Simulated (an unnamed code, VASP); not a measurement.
## Cross-check of SrO between VASP and the unnamed code

One calculation is typed for both programs; each brings its own data sets. How far apart do they land? The structure shown is the end of the unnamed-code relaxation below.

Program: the unnamed code. Level of theory: plane waves, with VASP 6.6.1 beside it; HSE06. Results are calculated unless marked as measured.

## (1) Starting point

It takes space group Fm-3m (No. 225, cubic). The conventional cell has a = 5.153 Å, b = 5.153 Å, c = 5.153 Å, α = 90.00°, β = 90.00°, γ = 90.00°. Nearest to Sr lie 6 O at 2.58 Å. O has 6 Sr at 2.58 Å nearest. Farther neighbours and most contacts between anions are not listed.

## (2) the unnamed code: relaxation, HSE06

The unnamed code runs on its default PAW (the set named soft_2) files.

This run makes the geometry at which the two programs are then compared.

Input file input.yaml:

```yaml
crystal:
  lattice:
    - [0.0, 2.5663, 2.5663]
    - [2.5663, 0.0, 2.5663]
    - [2.5663, 2.5663, 0.0]
  atoms:
    - { symbol: Sr, position: [0.5, 0.5, 0.5] }
    - { symbol: O, position: [0.0, 0.0, 0.0] }
kpoints:
  mp_grid: { grid: [6, 6, 6] }
hamiltonian:
  xc: hse06
scf:
  occupations: { method: gaussian, width: 0.02 }
output:
  forces: true
  stress: true
  eigenvalues: true
  write_density: true
  write_potential: true
  elf: true
  volumetric_format: npy
relax:
  adjacent_minimum: "off"
  f_tol: 0.005
  max_steps: 15
  cell: { stress_tol: 0.03 }
```

Command:

```sh
$ dft run input.yaml --threads 4 --pin off --max-ram 8192MiB --backend cpu --events-out ev --progress --plain --runs-dir out
```

Numbers of over 12 decimals in the logs are rounded to 6 here.

The program printed:

```text
Engine: dft, aarch64-unknown-linux-gnu
Pseudopotentials: kind: paw
Pseudopotential: Sr, paw, valence charge 10, recommended cutoff 420 eV (normal), Sr.paw
Pseudopotential: O, paw, valence charge 6, recommended cutoff 420 eV (normal), O.paw
Functional definition: HSE06
  parameter a = 0.25
  parameter omega = 0.11/bohr
  exchange = pbe_x - a*pbe_x_sr(omega) + a*exact_x_sr(omega)
  correlation = pbe_c
Crystal: 2 atoms, lattice volume = 33.803 Å³
Basis set: ecut = 420 eV, 645 PW (Γ), exchange–correlation on 50×50×50 points (8 copies of the dense FFT grid, shifted against one another)
Bands: 12, of which v1, the nominal top of the filled ones, is band 8 counted from 1 (7 counted from 0)
Symmetry: 48 space group operations
Space group: Fm-3m (ITA 225), of the structure as read, at distance tolerance 3.2e-5 Å
k-points: 16 of 216
Non-local potential: Sr, projectors of the file, l = 0: 3, l = 1: 2, l = 2: 2
Non-local potential: O, projectors of the file, l = 0: 2, l = 1: 2, l = 2: 1
PAW form: soft (Blöchl's): semilocal exchange-correlation on the pseudo side does not see the compensation charge
PAW frozen core: Sr, regenerated for the run's functional, and the local potential with it (the file was generated under x = pbe(κ = 0.804, μ = 0.219515), c = pbe(β = 0.066725))
PAW frozen core: O, regenerated for the run's functional, and the local potential with it (the file was generated under x = pbe(κ = 0.804, μ = 0.219515), c = pbe(β = 0.066725))
PAW one-centre angular grid: Sr, 110 points (default); XC on 64 Gauss nodes
PAW one-centre angular grid: O, 110 points (default); XC on 96 Gauss nodes
Initial density: superposition of atomic densities (neutral atoms: chi_scale 0, normalization atom), corrected by the library's trained network
Initial wavefunctions: pseudopotential atomic-orbital guess
Functional: x = pbe(κ = 0.804, μ = 0.219515), c = pbe(β = 0.066725), warm-up for x = pbe(κ = 0.804, μ = 0.219515) + 0.25 (exact − pbe) at short range (hse, ω = 0.207870 Å⁻¹), c = pbe(β = 0.066725); HSE06 as pw.x's `hse` composes it (authors' and Libxc's form: `xc: wpbeh`)
SCF iter   1: F=—  HF=-4114.615685 eV  |F-HF|=—  |Δ(HF+E_count)|=         —  Δρ=1.18e-3  dr2=2.95e-4  ethr=1.77e-3  ⟨swp⟩=2.0  Hψ=1422  notcnv=0
preconditioner: auto → none  [insulator: Δε(μ)=3.302 eV  Ē_g=16.214 eV  σ=0.020 eV  W_gap=1.00  n_scr=8 (ndim 8)  ℏωp=23.9 eV  f_vac=0.000  D(μ)=0.00/eV (n_scr^D=0)]
SCF iter   2: F=-4114.615812 eV  HF=-4114.615769 eV  |F-HF|=4.30e-5  |Δ(HF+E_count)|=   8.38e-5  Δρ=4.31e-4  dr2=3.05e-5  ethr=1.85e-6  ⟨swp⟩=4.2  Hψ=525  notcnv=0  defer=5
SCF 1 stopped early in 2 iterations: F = -4114.615812 eV  dr2 = 3.05e-5
  greatest PAW one-centre occupation: 0.987 electrons in one spin orbital (limit 2), on the Sr atom at site 0 (counted from 0), in its partial waves of l = 0
Initial density: handed on by an earlier stage of this run
Initial wavefunctions: those handed on with the density
Functional: x = pbe(κ = 0.804, μ = 0.219515) + 0.25 (exact − pbe) at short range (hse, ω = 0.207870 Å⁻¹), c = pbe(β = 0.066725); HSE06 as pw.x's `hse` composes it (authors' and Libxc's form: `xc: wpbeh`)
Exchange kernel: α = 0.2500, screened, ω = 0.2079 Å⁻¹, Wigner–Seitz truncation, v(0) = 1045.8329 eV·Å³, q-mesh 6×6×6, nearest image of the exchange supercell L = 21.78 Å, pair-density grid 15×15×15, without the augmentation charges, whose exchange is taken in its separable form by FFT convolution over the k-point mesh (sized by the pseudopotential files, 20×20×20 at the most), smooth part of the exact exchange by density-matrix convolution
Frozen-core exchange: fock
SCF iter   1: F=—  HF=-4116.978739 eV  |F-HF|=—  |Δ(HF+E_count)|=         —  Δρ=7.64e-3  dr2=3.31e-2  ethr=1.90e-6  ⟨swp⟩=6.8  Hψ=933  notcnv=0
preconditioner: auto → none  [insulator: Δε(μ)=4.946 eV  Ē_g=18.487 eV  σ=0.020 eV  W_gap=1.00  n_scr=8 (ndim 8)  ℏωp=23.9 eV  f_vac=0.000  D(μ)=0.00/eV (n_scr^D=0)]
SCF iter   2: F=—  HF=-4116.972285 eV  |F-HF|=—  |Δ(HF+E_count)|=   6.45e-3  Δρ=7.94e-3  dr2=1.44e-2  ethr=1.90e-6  ⟨swp⟩=5.5  Hψ=774  notcnv=0  defer=1
SCF iter   3: F=—  HF=-4116.969229 eV  |F-HF|=—  |Δ(HF+E_count)|=   3.06e-3  Δρ=2.00e-3  dr2=1.64e-3  ethr=1.90e-6  ⟨swp⟩=4.8  Hψ=581  notcnv=0
SCF iter   4: F=—  HF=-4116.973993 eV  |F-HF|=—  |Δ(HF+E_count)|=   4.76e-3  Δρ=9.99e-4  dr2=5.34e-4  ethr=1.90e-6  ⟨swp⟩=4.1  Hψ=521  notcnv=0
iter 5 solved again at ethr=5.10e-8 eV; its pass at ethr=1.90e-6 eV (dr2=8.15e-6 eV) is discarded
SCF iter   5: F=—  HF=-4116.973854 eV  |F-HF|=—  |Δ(HF+E_count)|=   1.39e-4  Δρ=1.40e-4  dr2=1.12e-5  ethr=5.10e-8  ⟨swp⟩=2.9  Hψ=715  notcnv=0
SCF iter   6: F=-4116.973893 eV  HF=-4116.973894 eV  |F-HF|=2.08e-7  |Δ(HF+E_count)|=   3.99e-5  Δρ=7.31e-5  dr2=1.09e-6  ethr=5.01e-8  ⟨swp⟩=3.9  Hψ=464  notcnv=0
[...]
preconditioner: auto → none  [insulator: Δε(μ)=4.794 eV  Ē_g=18.391 eV  σ=0.020 eV  W_gap=1.00  n_scr=8 (ndim 8)  ℏωp=23.8 eV  f_vac=0.000  D(μ)=0.00/eV (n_scr^D=0)]
SCF iter   2: F=—  HF=-4116.974667 eV  |F-HF|=—  |Δ(HF+E_count)|=  3.77e-10  Δρ=1.34e-5  dr2=1.88e-8  ethr=2.07e-9  ⟨swp⟩=3.1  Hψ=415  notcnv=0
[...]
SCF 9 stopped early in 5 iterations: F = -4116.974667 eV  dr2 = 1.93e-11
[...]
Frozen-core exchange: fock
[...]
SCF iter   1: F=—  HF=-4116.975499 eV  |F-HF|=—  |Δ(HF+E_count)|=         —  Δρ=1.31e-4  dr2=4.36e-7  ethr=5.41e-9  ⟨swp⟩=14.7  Hψ=1602  notcnv=2
preconditioner: auto → none  [insulator: Δε(μ)=5.319 eV  Ē_g=19.074 eV  σ=0.020 eV  W_gap=1.00  n_scr=8 (ndim 8)  ℏωp=23.8 eV  f_vac=0.000  D(μ)=0.00/eV (n_scr^D=0)]
SCF iter   2: F=—  HF=-4116.975523 eV  |F-HF|=—  |Δ(HF+E_count)|=   2.43e-5  Δρ=6.43e-5  dr2=1.99e-7  ethr=2.48e-9  ⟨swp⟩=3.0  Hψ=383  notcnv=0
SCF iter   3: F=—  HF=-4116.975529 eV  |F-HF|=—  |Δ(HF+E_count)|=   6.48e-6  Δρ=3.01e-5  dr2=4.98e-8  ethr=9.98e-10  ⟨swp⟩=3.0  Hψ=368  notcnv=0
SCF iter   4: F=—  HF=-4116.975531 eV  |F-HF|=—  |Δ(HF+E_count)|=   1.70e-6  Δρ=8.17e-6  dr2=1.66e-8  ethr=2.98e-10  ⟨swp⟩=4.0  Hψ=531  notcnv=0  defer=52
iter 5 solved again at ethr=1.00e-12 eV; its pass at ethr=1.03e-10 eV (dr2=2.32e-11 eV) is discarded
SCF iter   5: F=-4116.975532 eV  HF=-4116.975531 eV  |F-HF|=1.02e-6  |Δ(HF+E_count)|=   1.77e-9  Δρ=6.60e-7  dr2=3.41e-11  ethr=1.00e-12  ⟨swp⟩=3.1  Hψ=928  notcnv=0
SCF 11 stopped early in 5 iterations: F = -4116.975532 eV  dr2 = 3.41e-11
hybrid outer 1: dexx = +6.483e-7 eV, tail = 1.20e-8 eV
Exchange kernel: α = 0.2500, screened, ω = 0.2079 Å⁻¹, Wigner–Seitz truncation, v(0) = 1045.8857 eV·Å³, q-mesh 6×6×6, nearest image of the exchange supercell L = 21.86 Å, pair-density grid 15×15×15, without the augmentation charges, whose exchange is taken in its separable form by FFT convolution over the k-point mesh (sized by the pseudopotential files, 20×20×20 at the most), smooth part of the exact exchange by density-matrix convolution
Frozen-core exchange: fock
SCF iter   1: F=—  HF=-4116.975533 eV  |F-HF|=—  |Δ(HF+E_count)|=         —  Δρ=6.97e-6  dr2=1.38e-8  ethr=3.74e-10  ⟨swp⟩=9.9  Hψ=788  notcnv=0
preconditioner: auto → none  [insulator: Δε(μ)=4.794 eV  Ē_g=18.393 eV  σ=0.020 eV  W_gap=1.00  n_scr=8 (ndim 8)  ℏωp=23.8 eV  f_vac=0.000  D(μ)=0.00/eV (n_scr^D=0)]
SCF iter   2: F=—  HF=-4116.975533 eV  |F-HF|=—  |Δ(HF+E_count)|=   3.68e-9  Δρ=2.64e-7  dr2=4.09e-11  ethr=8.46e-11  ⟨swp⟩=3.0  Hψ=368  notcnv=0
SCF iter   3: F=—  HF=-4116.975533 eV  |F-HF|=—  |Δ(HF+E_count)|=  1.92e-10  Δρ=4.67e-7  dr2=6.57e-11  ethr=1.00e-12  ⟨swp⟩=3.5  Hψ=424  notcnv=0
SCF iter   4: F=-4116.975533 eV  HF=-4116.975533 eV  |F-HF|=0.00e0  |Δ(HF+E_count)|=  1.09e-11  Δρ=3.55e-8  dr2=7.34e-13  ethr=1.00e-12  ⟨swp⟩=2.6  Hψ=334  notcnv=0
SCF 12 converged in 4 iterations: F = -4116.975533 eV  dr2 = 7.34e-13
  Residual-converged pass: ⟨swp⟩=5.5  Hψ=615  notcnv=0  max |occ|·‖R‖ = 9.8e-9 eV (tolerance 1.0e-8 eV)  dr2=5.37e-13  dr2_onsite=3.30e-14  max |Δocc| = 0.0e0
hybrid outer 2: dexx = +1.926e-10 eV, tail = 3.18e-12 eV, Δε = 5.90e-5 eV (about 1.34e-6 eV left of the loop's levels)
relax step   4: F+E_penalty+E_count = -4116.97553251 eV  Δ(F+E_penalty+E_count) = -8.652e-4 eV  max|allowed force component| = 4.207e-30 eV/Å  Δτ_max = 0.0000 Å  P = +0.025 GPa  Ω = 34.211 Å³  stress off target by 2.48e-2 GPa  SCF on the basis re-selected at this cell (its energy is not comparable with the rows above)  (9 SCF iters)
basis re-selected at this cell: Δ(F+E_penalty+E_count) = -8.652e-4 eV, ΔP = +0.046 GPa vs the last step (what re-selecting the basis moved, of the pressure what is left beyond the Pulay correction that the steps carried, after the strain that the cell walked since its last selection, with what the two solves' SCF thresholds leave and, on support functions, any second-order correction that the steps lacked; it is no m [...]
hybrid SCF converged: 2 outer / 9 inner (+0 warm-up), last move |dexx| = 1.93e-10 eV, tail = 3.18e-12 eV
Stability not checked: this state was not tested for a lower state beside it, because the functional holds exact exchange (a hybrid, or Hartree-Fock), whose exchange loop this test does not read (fock_operator; see scf.lower_state_search)
Free energy (F): -4116.975533 eV
Frozen-core exchange: fock
Harris-Foulkes:  -4116.975533 eV  (|F-HF|=0.00e0)
Internal energy: -4116.975533 eV  (E = F + TS)
E sigma→0 (E₀):  -4116.975533 eV
Fermi energy:    9.195203 eV
--- Per-component energies (eV) ---
  E_band       = -86.954465
  E_kinetic    = 423.922399
  E_local      = -866.675636  (includes V_loc(G=0)·N_el)
  E_nonlocal   = 248.542348
  E_hartree    = 235.746860
  E_xc         = -199.395114
  E_vxc        = -206.402949  (∫ρ·V_xc dr)
  E_exx        = -42.943852  (= α·E_x^exact, valence–valence)
  E_paw        = -2861.880475  (= ΣΔE_a)
  E_vpaw       = -71.949022  (= ΣTr[D̂ρ^β])
  E_aug_tail   = 0.002380  (compensation charges beyond the density's cutoff)
  E_ewald      = -1053.895769
  E_core_change = -0.398675  (= ΣΔE_core)
  E_smearing   = -0.000000  (= −TS)
  E_closure    = 0.000001  (closes the sum)
  Σ components = -4116.975533   (vs F -4116.975533, Δ=0.00e0)
--- Forces (eV/Å), atoms counted from 1 ---
  atom   1  Sr    -0.00000000     0.00000000     0.00000000
  atom   2  O     -0.00000000     0.00000000     0.00000000
  max |Σ_I F_I| component: 2.21e-29 eV/Å
--- Stress (GPa, compression-positive) ---
        0.024779       0.000000      -0.000000
       -0.000000       0.024779      -0.000000
       -0.000000      -0.000000       0.024779
  P = ⅓ Tr σ = 0.0248 GPa (0.248 kbar)
--- Band table (eV; the first three rows and the last of 16) ---
  k-point 0: bands = [... 4 lower, -7.7910, 6.7983, 6.7983, 6.7983, 12.2414, 14.7088, 14.7088, 14.7088]
  k-point 1: bands = [... 4 lower, -7.4579, 6.0873, 6.4702, 6.4702, 13.4109, 14.4572, 15.2641, 15.2641]
  k-point 2: bands = [... 4 lower, -7.0056, 5.0195, 5.8959, 5.8959, 14.6371, 15.6057, 16.6337, 16.6337]
  k-point 15: bands = [... 4 lower, -7.5476, 5.8813, 6.3231, 6.4692, 13.0059, 16.0778, 17.0558, 19.7767]
--- Relaxed structure (3 steps of the walk, 2 accepted, 1 SCFs on fresh bases) ---
  F+E_penalty+E_count = -4116.97553251 eV   max|allowed force component| = 4.207e-30 eV/Å   (the final SCF, on the basis selected at the relaxed cell)
  cell:  # Å, volume = 34.2106 Å³
    - [0.0, 2.576579, 2.576579]
    - [2.576579, 0.0, 2.576579]
    - [2.576579, 2.576579, 0]
  atoms:
    - { symbol: Sr, position: [0.500000, 0.500000, 0.500000] }
    - { symbol: O, position: [0, 0, 0] }
```

Elapsed: 14 s, on 4 threads of Arm Neoverse V2, shared host; peak memory 0.87 GiB.

Reading the cycles: dr2 is the Hartree energy of the density residual (eV), the measure of convergence; HF is the Harris–Foulkes estimate of the energy, which meets the free energy F at convergence.

(Continued in part 2 of 2.)

[Lines on the potential files, build, host, timing and source positions are cut from VASP's logs without a mark.]

[Logs are printed without paths, hosts, clocks, repeated set-up lines and the standing remarks that a program may print on its own settings, such as how far it seeks lower states.]

[Hosts, paths, dates, database ids (printed as entryN), source tags and the programs' standing remarks are cut or masked in the printed files.]

[VASP runs that did not converge can be left out without a line of their own.]
